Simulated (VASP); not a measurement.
**A VASP study of Sn4Pd (LDA): structure first, properties next**

Aim: relax Sn4Pd with LDA, compute its properties on that cell and hold them against experiment. The steps: full relaxation (LDA), second relaxation, single point with fields (LDA), band structure (LDA), total and projected DOS (LDA), vibrations at Γ (LDA), band structure (LDA + SOC) and a single point (LDA), changed input. The start is a cell from a database of measured crystal structures.

Main program and level: VASP 6.6.1; LDA; plane waves and PAW (Sn_d, Pd), in the first sound run; inputs show where later runs differ.

Experimental background.

For PdSn4, orthorhombic PtSn4-type (self-flux grown single crystal, 300 K), “Enhanced electron correlations in the new binary stannide PdSn4: a homologue of the Dirac nodal arc semimetal PtSn4” (2017, arxiv:1707.00216) gives, by single crystal X-ray diffraction: lattice constant b (b axis, perpendicular to the layers) 11.451 ± 0.003 Å [room-temperature value from (0 2l 0) reflections only].

This is a report of a sequence of runs, with most program output left out.

## Step 1: The starting structure

Before any relaxation, the start is as follows. Symmetry: Ccce, No. 68, orthorhombic system. The conventional cell has a = 6.442 Å, b = 11.445 Å, c = 6.389 Å, α = 90.00°, β = 90.00°, γ = 90.00°. Nearest to Sn lie 2 Pd at 2.78 to 2.80 Å and 2 Sn at 3.01 to 3.07 Å. Nearest to Pd lie 8 Sn at 2.78 to 2.80 Å. Farther neighbours are not listed.

As a file:

```cif
data_structure
_symmetry_space_group_name_H-M 'P 1'
_symmetry_Int_Tables_number 1
_cell_length_a 6.5667
_cell_length_b 6.5667
_cell_length_c 6.3886
_cell_angle_alpha 90.000
_cell_angle_beta 90.000
_cell_angle_gamma 121.256
_cell_volume 235.50
loop_
_atom_site_label
_atom_site_type_symbol
_atom_site_fract_x
_atom_site_fract_y
_atom_site_fract_z
_atom_site_occupancy
Sn1 Sn 0.95792 0.70454 0.83010 1
Sn2 Sn 0.04208 0.29546 0.83010 1
Sn3 Sn 0.70454 0.95792 0.16990 1
Sn4 Sn 0.29546 0.04208 0.16990 1
Sn5 Sn 0.54208 0.79546 0.66990 1
Sn6 Sn 0.45792 0.20454 0.66990 1
Sn7 Sn 0.79546 0.54208 0.33010 1
Sn8 Sn 0.20454 0.45792 0.33010 1
Pd9 Pd 0.50000 0.50000 0.00000 1
Pd10 Pd 0.00000 0.00000 0.50000 1
```

## Step 2: Full relaxation (LDA)

The start need not lie at this functional's minimum. ISIF = 3 frees volume, shape and positions, and EDIFFG sets the threshold on forces and stress at which the search stops. LDA, the lowest rung, knows the local density alone.

INCAR

```
SYSTEM = Sn4Pd
PREC = Accurate
ENCUT = 400
EDIFF = 1E-06
NELM = 100
ISMEAR = 1
SIGMA = 0.2
LREAL = .FALSE.
ALGO = Normal
GGA = CA
NBANDS = 81
LASPH = .TRUE.
LORBIT = 11
LWAVE = .FALSE.
LCHARG = .FALSE.
KPAR = 8
IBRION = 2
NSW = 60
ISIF = 3
EDIFFG = -0.01
```

POSCAR

```
Sn4Pd
1.0
    3.2208500000     -5.7226000000      0.0000000000
    3.2208500000      5.7226000000      0.0000000000
    0.0000000000      0.0000000000      6.3886000000
Sn Pd
8 2
Direct
    0.9579200000      0.7045400000      0.8301000000
    0.0420800000      0.2954600000      0.8301000000
    0.7045400000      0.9579200000      0.1699000000
    0.2954600000      0.0420800000      0.1699000000
    0.5420800000      0.7954600000      0.6699000000
    0.4579200000      0.2045400000      0.6699000000
    0.7954600000      0.5420800000      0.3301000000
    0.2045400000      0.4579200000      0.3301000000
    0.5000000000      0.5000000000      0.0000000000
    0.0000000000      0.0000000000      0.5000000000
```

KPOINTS

```
Automatic mesh
0
Gamma
4 4 4
0 0 0
```

The projector-augmented-wave data sets are Sn_d and Pd (LDA family, release 64).

Launch:

```sh
$ mpirun -np 8 vasp_std
```

The job ended after 3.4 min (8 MPI ranks of Intel Xeon Platinum 8488C (Sapphire Rapids), shared host; peak memory 3.3 GiB).

The k-mesh is coarse for a metal. The run keeps the 8 symmetry operations of its start, so it cannot find a distortion of lower symmetry.

Relaxation path:

```tsv
step	energy less that of the first step (eV)	largest force (eV/Å)	pressure (GPa)	volume (Å³)
1	0.0000	0.1302	-2.05	235.50
2	-0.0184	0.1061	1.83	225.39
3	-0.0427	0.0143	0.05	229.64
4	-0.0427	0.0142	0.11	229.52
5	-0.0445	0.0091	0.08	229.67
6	-0.0448	0.0085	0.06	229.75
```

```tsv
conventional cell, symmetrised	before	after	change
a (Å)	6.442	6.342	-1.5 %
b (Å)	11.445	11.403	-0.4 %
c (Å)	6.389	6.353	-0.6 %
volume (Å³/atom)	23.55	22.97	-2.4 %
```

The relaxed structure:

```
Sn Pd
1.0
     3.17117   -5.70152    0.00000
     3.17117    5.70152    0.00000
     0.00000    0.00000    6.35340
Sn Pd
8 2
Direct
  0.95765 0.70498 0.83003
  0.04235 0.29502 0.83003
  0.70498 0.95765 0.16997
  0.29502 0.04235 0.16997
  0.54235 0.79502 0.66997
  0.45765 0.20498 0.66997
  0.79502 0.54235 0.33003
  0.20498 0.45765 0.33003
  0.50000 0.50000 0.00000
  0.00000 0.00000 0.50000
```

This step gave:

```yaml
electrons: 132
bands: 81
irreducible_k_points: 21
symmetry_operations: 8
free_energy_toten: -51.6754 eV
energy_at_zero_smearing: -51.6760 eV
fermi_energy: 9.031 eV
pressure: 0.06030 GPa
metallic: yes
scf_cycles_over_all_ionic_steps: 52
```

It ends with a largest force of 0.008 eV/Å and a pressure of 0.06 GPa. The volume lies -2.4 % from that of the database's start, which holds the thermal and zero-point expansion of its experiment.

## Step 3: Second relaxation

A relaxation keeps the plane waves of the cell it began with, so it is repeated from the new cell, on a basis made for it.

INCAR is that of step 2.

POSCAR

```
Sn4Pd
1.0
    3.1711743013     -5.7015197834      0.0000000000
    3.1711743013      5.7015197834      0.0000000000
    0.0000000000      0.0000000000      6.3534020074
Sn Pd
8 2
Direct
    0.9576531252      0.7049817822      0.8300251721
    0.0423468748      0.2950182178      0.8300251721
    0.7049817822      0.9576531252      0.1699748279
    0.2950182178      0.0423468748      0.1699748279
    0.5423468748      0.7950182178      0.6699748279
    0.4576531252      0.2049817822      0.6699748279
    0.7950182178      0.5423468748      0.3300251721
    0.2049817822      0.4576531252      0.3300251721
    0.5000000000      0.5000000000      0.0000000000
    0.0000000000      0.0000000000      0.5000000000
```

KPOINTS is that of step 2.

Launch:

```sh
$ mpirun -np 8 vasp_std
```

Wall time 48 s (8 MPI ranks); peak memory 2.9 GiB; 5.7 min of CPU time.

Little changed from the start: no atom moved by 0.005 Å and no cell edge by 0.1 %.

Numbers from this step:

| Item | Value |
| --- | --- |
| free energy (TOTEN) | -51.6712 eV |
| energy at zero smearing | -51.6718 eV |
| pressure | 0.01423 GPa |
| SCF cycles over all ionic steps | 13 |

It ends with a largest force of 0.009 eV/Å and a pressure of 0.01 GPa. The volume moved by under 0.01 %: the run met its threshold at the first step.

## Step 4: Single point with fields (LDA)

The relaxed cell gets a fresh self-consistent run, on a basis set for its own volume, to fix the density and to check the remaining stress.

INCAR, as its differences from that of step 3:

```diff
@@ -14,7 +14,5 @@
 LWAVE = .FALSE.
-LCHARG = .FALSE.
-KPAR = 8
-IBRION = 2
-NSW = 60
-ISIF = 3
-EDIFFG = -0.01
+LCHARG = .TRUE.
+ISIF = 2
+LELF = .TRUE.
+LVHAR = .TRUE.
```

POSCAR is that of step 3.

KPOINTS is that of step 3.

Launch:

```sh
$ mpirun -np 8 vasp_std
```

It took 58 s on 8 MPI ranks; peak memory 1.3 GiB.

Numbers from this step:

| Quantity | Value |
| --- | --- |
| electronic steps | 13 |
| bands | 88 |
| pressure | 0.02588 GPa |

Valence electrons inside each PAW sphere by angular momentum. Sphere charges, by row:

```tsv
atom	s (e)	p (e)	d (e)	tot (e)
Sn1	1.244	1.039	9.997	12.28
Sn2	1.244	1.039	9.997	12.28
Sn3	1.244	1.039	9.997	12.28
Sn4	1.244	1.039	9.997	12.28
Sn5	1.244	1.039	9.997	12.28
Sn6	1.244	1.039	9.997	12.28
Sn7	1.244	1.039	9.997	12.28
Sn8	1.244	1.039	9.997	12.28
Pd9	0.509	0.57	8.574	9.654
Pd10	0.509	0.57	8.574	9.654
```

Electrostatic potential energy in the ac plane of the conventional cell at fractional y = 0.126, with atoms of Sn within 0.2 Å of it. With pseudopotentials it is smooth inside the atoms' cores, unlike the true potential.

Ten even steps from '_' (-101 eV) to '@' (2 eV), each cell a mean:
```
@@%%****##@@@@@@@@@@@@@@@@@@@@@@@@@@
%%++::..--##@@@@@@@@@@@@@@@@@@@@@@@@
%%--____..++@@@@@@@@@@@@@@@@@@@@@@@@
%%==____..**@@@@@@@@%%**++**%%@@@@@@
@@**----==##@@@@@@%%++::..--**@@@@@@
@@@@####%%@@@@@@@@##--____..++@@@@@@
@@@@@@@@@@@@@@@@@@%%==..__::**@@@@@@
@@@@@@@@@@@@@@@@@@@@**==--++%%@@@@@@
@@@@@@@@@@@@@@@@@@@@@@%%%%%%@@@@@@@@
@@@@@@@@%%****##@@@@@@@@@@@@@@@@@@@@
@@@@@@%%++::..--##@@@@@@@@@@@@@@@@@@
@@@@@@##--____..**@@@@@@@@@@@@@@@@@@
@@@@@@##--____::**@@@@@@@@##**++##@@
@@@@@@%%**----++%%@@@@@@%%==....--##
@@@@@@@@%%####%%@@@@@@@@##--____..++
@@@@@@@@@@@@@@@@@@@@@@@@%%--____::**
@@@@@@@@@@@@@@@@@@@@@@@@@@**==--++%%
@@@@@@@@@@@@@@@@@@@@@@@@@@@@%%%%%%@@
```
Columns run along a (6.3 Å; values clipped at the 3rd and 97th percentile), rows up along c (6.4 Å), edges of the conventional cell, whose origin can differ from the input's. Atoms in or near the plane, at fractional coordinates: Sn at (0.17, 0.83), Sn at (0.83, 0.17), Sn at (0.67, 0.67), Sn at (0.33, 0.33).

Valence density in the ac plane of the conventional cell at fractional y = 0.126, with atoms of Sn within 0.2 Å of it. It is the smooth field of the valence electrons, not physical close to the nuclei.

Ten even steps from '0' (0 e/Å³) to '9' (11 e/Å³), each cell a mean:
```
000100000000000000
014520000000000000
027951000000000000
026841000001100000
002310000014530000
000000000028951000
000000000026741000
000000000002210000
000000000000000000
000000100000000000
000014520000000000
000038951000000000
000027841000001100
000012310000014530
000000000000038951
000000000000026740
000000000000002210
000000000000000000
```
Columns run along a (6.3 Å), rows up along c (6.4 Å), edges of the conventional cell, whose origin can differ from the input's. Atoms in or near the plane, at fractional coordinates: Sn at (0.17, 0.83), Sn at (0.83, 0.17), Sn at (0.67, 0.67), Sn at (0.33, 0.33).

ELF in the ac plane of the conventional cell at fractional y = 0.126, with atoms of Sn within 0.2 Å of it. It is the smooth field of the valence electrons, not physical close to the nuclei.

Ten even steps from '0' (0.13) to '9' (0.52), each cell a mean:
```
887676532223444579
762147543345543347
740106644566654235
740016544676665334
674356434662136544
567764335740106544
456543236750026643
234544468775467542
223555679977765532
224577778986545432
335662148763345553
445730017642346665
544640027533466676
543564367544651147
642357776545630117
652245655345740027
875444443235674468
986555432224566778
```
Columns run along a (6.3 Å), rows up along c (6.4 Å), edges of the conventional cell, whose origin can differ from the input's. Atoms in or near the plane, at fractional coordinates: Sn at (0.17, 0.83), Sn at (0.83, 0.17), Sn at (0.67, 0.67), Sn at (0.33, 0.33).

In this run the pressure is 0.03 GPa, small enough to go on.

## Step 5: Band structure (LDA)

The mesh alone shows little of the dispersion and can miss band extrema, so KPOINTS_OPT adds a path through the symmetry points after the self-consistent cycle.

INCAR

```
SYSTEM = Sn4Pd
PREC = Accurate
ENCUT = 400
EDIFF = 1E-06
NELM = 100
ISMEAR = 1
SIGMA = 0.2
LREAL = .FALSE.
ALGO = Normal
GGA = CA
NBANDS = 95
LASPH = .TRUE.
LORBIT = 11
LWAVE = .FALSE.
LCHARG = .FALSE.
KPAR = 8
```

POSCAR is that of step 4.

KPOINTS is that of step 4.

KPOINTS_OPT

```
Line mode
12
Line-mode
Reciprocal
  0.00000000   0.00000000   0.00000000 GAMMA
  0.32733907   0.32733907   0.00000000 X

  0.32733907   0.32733907   0.00000000 X
  0.00000000   0.50000000   0.00000000 S

  0.00000000   0.50000000   0.00000000 S
  0.00000000   0.50000000   0.50000000 R

  0.00000000   0.50000000   0.50000000 R
  0.32733907   0.32733907   0.50000000 A

  0.32733907   0.32733907   0.50000000 A
  0.00000000   0.00000000   0.50000000 Z

  0.00000000   0.00000000   0.50000000 Z
  0.00000000   0.00000000   0.00000000 GAMMA

  0.00000000   0.00000000   0.00000000 GAMMA
 -0.50000000   0.50000000   0.00000000 Y

 -0.50000000   0.50000000   0.00000000 Y
 -0.32733907   0.67266093   0.00000000 X1

 -0.32733907   0.67266093   0.00000000 X1
 -0.32733907   0.67266093   0.50000000 A1

 -0.32733907   0.67266093   0.50000000 A1
 -0.50000000   0.50000000   0.50000000 T

 -0.50000000   0.50000000   0.50000000 T
 -0.50000000   0.50000000   0.00000000 Y

  0.00000000   0.00000000   0.50000000 Z
 -0.50000000   0.50000000   0.50000000 T
```

Launch:

```sh
$ mpirun -np 8 vasp_std
```

It took 6.5 min on 8 MPI ranks; peak memory 4.3 GiB.

Spin-orbit coupling is off here; with elements this heavy it splits and shifts levels by tenths of an eV or more.

Numbers from this step:

```
bands    : 95
pressure : 0.02940 GPa
```

The electronic bands at the labelled points (eV, zero at the Fermi level; # counts the bands kept):

```tsv
point	#22	#23	#24	#25	#26	#27	#28	#29
Γ	-2.17	-2.12	-0.95	-0.52	-0.31	-0.27	0.05	0.25
0.45 of the way	-2.06	-1.27	-1.19	-1.01	0.36	0.48	1.07	1.27
X	-0.85	-0.65	-0.50	0.21	0.42	0.95	0.97	1.23
0.45 of the way	-1.57	-1.30	-0.52	0.08	0.24	1.24	1.28	1.60
S	-1.59	-1.59	-0.98	-0.98	1.10	1.10	1.48	1.48
0.55 of the way	-1.39	-1.39	-0.62	-0.62	0.72	0.72	1.22	1.22
R	-1.07	-1.07	-0.41	-0.41	0.29	0.29	1.19	1.19
0.55 of the way	-0.93	-0.86	-0.39	-0.13	0.51	0.70	0.80	1.32
A	-0.81	-0.81	-0.03	-0.03	0.63	0.63	1.31	1.31
0.45 of the way	-1.23	-1.23	-0.58	-0.58	0.78	0.78	1.36	1.36
Z	-2.63	-2.63	-1.17	-1.17	2.52	2.52	2.84	2.84
0.45 of the way	-2.54	-2.45	-2.03	0.46	0.52	0.96	1.11	1.98
Γ	-2.17	-2.12	-0.95	-0.52	-0.31	-0.27	0.05	0.25
0.45 of the way	-2.26	-2.18	-0.65	-0.30	-0.19	0.34	1.01	1.06
Y	-1.89	-1.45	-0.99	-0.31	-0.04	0.99	1.29	1.84
0.55 of the way	-1.20	-0.57	-0.48	-0.07	0.09	0.42	1.23	1.26
X1	-0.85	-0.65	-0.50	0.21	0.42	0.95	0.97	1.23
0.45 of the way	-1.70	-1.07	-0.67	0.19	1.07	1.19	1.33	1.86
A1	-0.81	-0.81	-0.03	-0.03	0.63	0.63	1.31	1.31
0.45 of the way	-0.64	-0.64	-0.39	-0.39	0.67	0.67	1.31	1.31
T	-0.87	-0.87	-0.28	-0.28	0.44	0.44	0.93	0.93
0.45 of the way	-1.19	-0.68	-0.59	-0.22	-0.04	0.27	0.96	1.19
Y	-1.89	-1.45	-0.99	-0.31	-0.04	0.99	1.29	1.84
jump to Z	-2.63	-2.63	-1.17	-1.17	2.52	2.52	2.84	2.84
0.45 of the way	-1.82	-1.82	-0.91	-0.91	1.14	1.14	1.87	1.87
T	-0.87	-0.87	-0.28	-0.28	0.44	0.44	0.93	0.93
```

Of the projections kept (Sn, Pd), the largest for each band there; the rest of the weight can lie on other orbitals:

```tsv
point	#22	#23	#24	#25	#26	#27	#28	#29
Γ	Sn 0.74	Sn 0.80	Pd 0.53	Sn 0.64	Sn 0.75	Pd 0.56	Sn 0.64	Sn 0.85
X	Sn 0.87	Sn 0.68	Sn 0.89	Sn 0.78	Sn 0.87	Sn 0.86	Sn 0.67	Sn 0.70
S	Sn 0.62	Sn 0.62	Sn 0.65	Sn 0.65	Sn 0.82	Sn 0.82	Sn 0.78	Sn 0.78
R	Sn 0.87	Sn 0.87	Sn 0.75	Sn 0.75	Sn 0.69	Sn 0.69	Sn 0.77	Sn 0.77
A	Sn 0.82	Sn 0.82	Sn 0.88	Sn 0.88	Sn 0.77	Sn 0.77	Sn 0.81	Sn 0.81
Z	Pd 0.79	Pd 0.79	Sn 0.64	Sn 0.64	Sn 0.82	Sn 0.82	Sn 0.94	Sn 0.94
```

There is no gap at this level.

## Step 6: Total and projected DOS (LDA)

A density of states needs more k-points than a total energy; ISMEAR = -5 takes tetrahedra, and LORBIT projects the states on the PAW spheres. The mesh is finer than in the run before.

INCAR, as its differences from that of step 5:

```diff
@@ -5,3 +5,3 @@
 NELM = 100
-ISMEAR = 1
+ISMEAR = -5
 SIGMA = 0.2
@@ -16 +16,2 @@
 KPAR = 8
+NEDOS = 2001
```

POSCAR is that of step 5.

KPOINTS

```
Automatic mesh
0
Gamma
6 6 5
0 0 0
```

Launch:

```sh
$ mpirun -np 8 vasp_std
```

It took 3 min on 8 MPI ranks; peak memory 4 GiB.

With tetrahedra the forces and stress of a metal are not exact derivatives of the energy.

This step gave:

- electronic steps: 14
- irreducible k points: 39
- free energy (TOTEN): -51.6405 eV
- Fermi energy: 8.976 eV
- pressure: -0.06062 GPa
- DOS at the Fermi level: 2.993 states/eV/cell

The density of states has structure finer than the step of the table below, so its rows give means over 0.5 eV, whole bins alone (the curve runs from -12.0 to 2.60 eV). Peaks (eV: height): total -4.16: 22.1, -3.57: 18.3, -3.34: 13.7, -2.53: 8.89; Pd d -4.16: 14.6, -3.57: 13.7, -3.34: 8.31; Sn p -4.16: 2.79, -2.53: 2.09, 1.64: 2.09, 1.93: 2.18; Sn s -9.51: 1.57, -7.50: 2.77, -6.46: 3.40, -6.02: 2.29; Sn d -4.16: 0.287, -3.57: 0.280, 1.64: 0.295, 1.93: 0.309.

States under -12.0 eV and over 2.6 eV are left out. Density of states against energy, zero at the Fermi level; means over each step; values in states/eV/cell:

```tsv
energy (eV)	total	Pd d	Sn p	Sn s	Sn d	Pd p	Pd s
-11.5	0.116	1.2e-4	9.4e-4	0.0606	0	2.3e-4	0.00765
-11.0	0.955	0.00146	0.0179	0.492	2.5e-5	0.00505	0.0597
-10.5	1.69	0.00456	0.0562	0.852	0.00232	0.0157	0.101
-10.0	1.50	0.00603	0.0683	0.754	0.00399	0.0235	0.0743
-9.5	2.60	0.0162	0.138	1.32	0.01000	0.0607	0.0685
-9.0	2.10	0.0351	0.128	1.06	0.0113	0.0432	0.0513
-8.5	2.99	0.0895	0.197	1.51	0.0219	0.0616	0.0721
-8.0	3.88	0.186	0.241	2.00	0.0373	0.0814	0.0759
-7.5	4.84	0.388	0.300	2.49	0.0536	0.0845	0.0860
-7.0	2.99	0.337	0.186	1.52	0.0364	0.0598	0.0453
-6.5	3.82	0.563	0.252	1.88	0.0450	0.0771	0.0272
-6.0	4.10	0.880	0.231	1.93	0.0495	0.0712	0.0270
-5.5	0.487	0.126	0.0458	0.183	0.00485	0.00503	0.00704
-5.0	2.75	0.978	0.679	0.0871	0.0240	0.0184	0.0946
-4.5	8.50	4.43	1.52	0.221	0.107	0.0575	0.170
-4.0	13.0	8.67	1.57	0.227	0.175	0.100	0.126
-3.5	12.3	8.33	1.16	0.480	0.182	0.0920	0.273
-3.0	6.34	3.30	0.950	0.481	0.103	0.0926	0.187
-2.5	7.13	2.57	1.68	0.436	0.120	0.204	0.168
-2.0	6.00	1.35	1.79	0.450	0.121	0.269	0.0811
-1.5	5.22	0.797	1.70	0.455	0.128	0.274	0.0731
-1.0	4.09	0.455	1.41	0.341	0.123	0.238	0.0475
-0.5	4.68	0.456	1.68	0.437	0.151	0.251	0.0461
0.0	3.18	0.395	1.08	0.340	0.110	0.135	0.0290
0.5	4.46	0.472	1.49	0.560	0.166	0.181	0.0573
1.0	4.15	0.459	1.38	0.513	0.168	0.126	0.0452
1.5	4.96	0.530	1.73	0.484	0.233	0.120	0.0628
2.0	5.07	0.454	1.84	0.428	0.262	0.107	0.0647
```

The finer mesh and the other smearing move the Fermi level by -0.05 eV from the 4×4×4 run, one measure of the sampling error in the zero of the bands above. Of the states within 0.3 eV of the Fermi level, the largest shares in the PAW spheres are Sn p 34 %, Pd d 12 % and Sn s 10 %. The rest lies in smaller channels or between the spheres.

## Step 7: Vibrations at Γ (LDA)

Zone-centre modes test whether the atoms sit at a minimum within this cell. IBRION = 8 takes the force constants from linear response, which needs tightly converged orbitals.

INCAR

```
SYSTEM = Sn4Pd
PREC = Accurate
ENCUT = 400
EDIFF = 1E-08
NELM = 100
ISMEAR = 1
SIGMA = 0.2
LREAL = .FALSE.
ALGO = Normal
GGA = CA
NBANDS = 81
LASPH = .TRUE.
LORBIT = 11
LWAVE = .FALSE.
LCHARG = .FALSE.
KPAR = 8
IBRION = 8
ISIF = 2
```

POSCAR is that of step 6.

KPOINTS is that of step 6.

Launch:

```sh
$ mpirun -np 8 vasp_std
```

Wall time 42 min (8 MPI ranks); peak memory 15 GiB.

Energies printed during the response cycles are not total energies of the cell.

Numbers from this step:

```
bands                     : 81
pressure of the cell      : -0.08969 GPa
largest force of the cell : 0.01487 eV/Å
Fermi energy              : 8.948 eV
```

The modes at Γ (shares of kinetic energy by element, %):

```tsv
mode	frequency (cm⁻¹)	symmetry	Sn %	Pd %
1	-0.4	acoustic	82	18
2	-0.3	acoustic	82	18
3	-0.3	acoustic	82	18
4	43.9	Bg	100	0
5	60.6	Bu	97	3
6	63.9	Bg	98	2
7	71.5	Bg	58	42
8	78.9	Bg	94	6
9	80.5	Bu	87	13
10	81.4	Bu	85	15
11	84.0	Bu	89	11
12	85.8	Ag	100	0
13	87.1	Bu	97	3
14	88.9	Bg	77	23
15	98.8	Bg	85	15
16	99.6	Bg	89	11
17	100.3	Au	100	0
18	101.9	Ag	100	0
19	117.2	Bg	71	29
20	118.6	Bu	85	15
21	140.3	Bu	34	66
22	140.6	Bg	100	0
23	141.3	Au	100	0
24	146.1	Au	100	0
25	146.7	Ag	100	0
26	155.8	Bg	49	51
27	159.0	Bg	34	66
28	161.7	Bu	37	63
29	168.4	Bu	44	56
30	169.4	Bg	47	53
```

Displacements in mode 4 (43.9 cm⁻¹), the largest set to 1:
```
Sn1  0.63  0.61  1.00
Sn2  0.63  0.61 -1.00
Sn3  0.63 -0.61 -1.00
Sn4  0.63 -0.61  1.00
Sn5 -0.63 -0.61 -1.00
Sn6 -0.63 -0.61  1.00
Sn7 -0.63  0.61  1.00
Sn8 -0.63  0.61 -1.00
Pd9  0.06  0.00  0.00
Pd10-0.06  0.00  0.00
```

Displacements in mode 10 (81.4 cm⁻¹), the largest set to 1:
```
Sn1  0.22 -0.32  1.00
Sn2  0.22 -0.32 -1.00
Sn3  0.22  0.32 -1.00
Sn4  0.22  0.32  1.00
Sn5  0.22 -0.32  1.00
Sn6  0.22 -0.32 -1.00
Sn7  0.22  0.32 -1.00
Sn8  0.22  0.32  1.00
Pd9 -0.96  0.00  0.00
Pd10-0.96  0.00  0.00
```

The three acoustic modes lie within 0.4 cm⁻¹ of zero, and all others are real. By the characters of their eigenvectors the optical modes sort into (cm⁻¹) Raman active: Bg 44, Bg 64, Bg 71, Bg 79, Ag 86, Bg 89, Bg 99, Bg 100, Ag 102, Bg 117 and more; infrared active: Bu 61, Bu 81, Bu 84, Bu 87, Bu 119, Bu 140, Bu 162, Bu 168; silent: Au 100, Au 141, Au 146. B labels carry no number here, since it depends on the setting of the axes. With a centre of inversion no mode is active in both.

(Part 1 of 2 ends here.)

[Lines on the potential files, build, host, timing and source positions are cut from VASP's logs without a mark.]

[Logs are printed without paths, hosts, clocks, repeated set-up lines and the standing remarks that a program may print on its own settings, such as how far it seeks lower states.]

[Hosts, paths, dates, database ids (printed as entryN), source tags and the programs' standing remarks are cut or masked in the printed files.]

[A measured line is paired with the nearest computed mode of its activity, which favours agreement.]

[In band tables of VASP the shares of atoms and orbitals are scaled to a sum of 1 inside the atoms' spheres.]
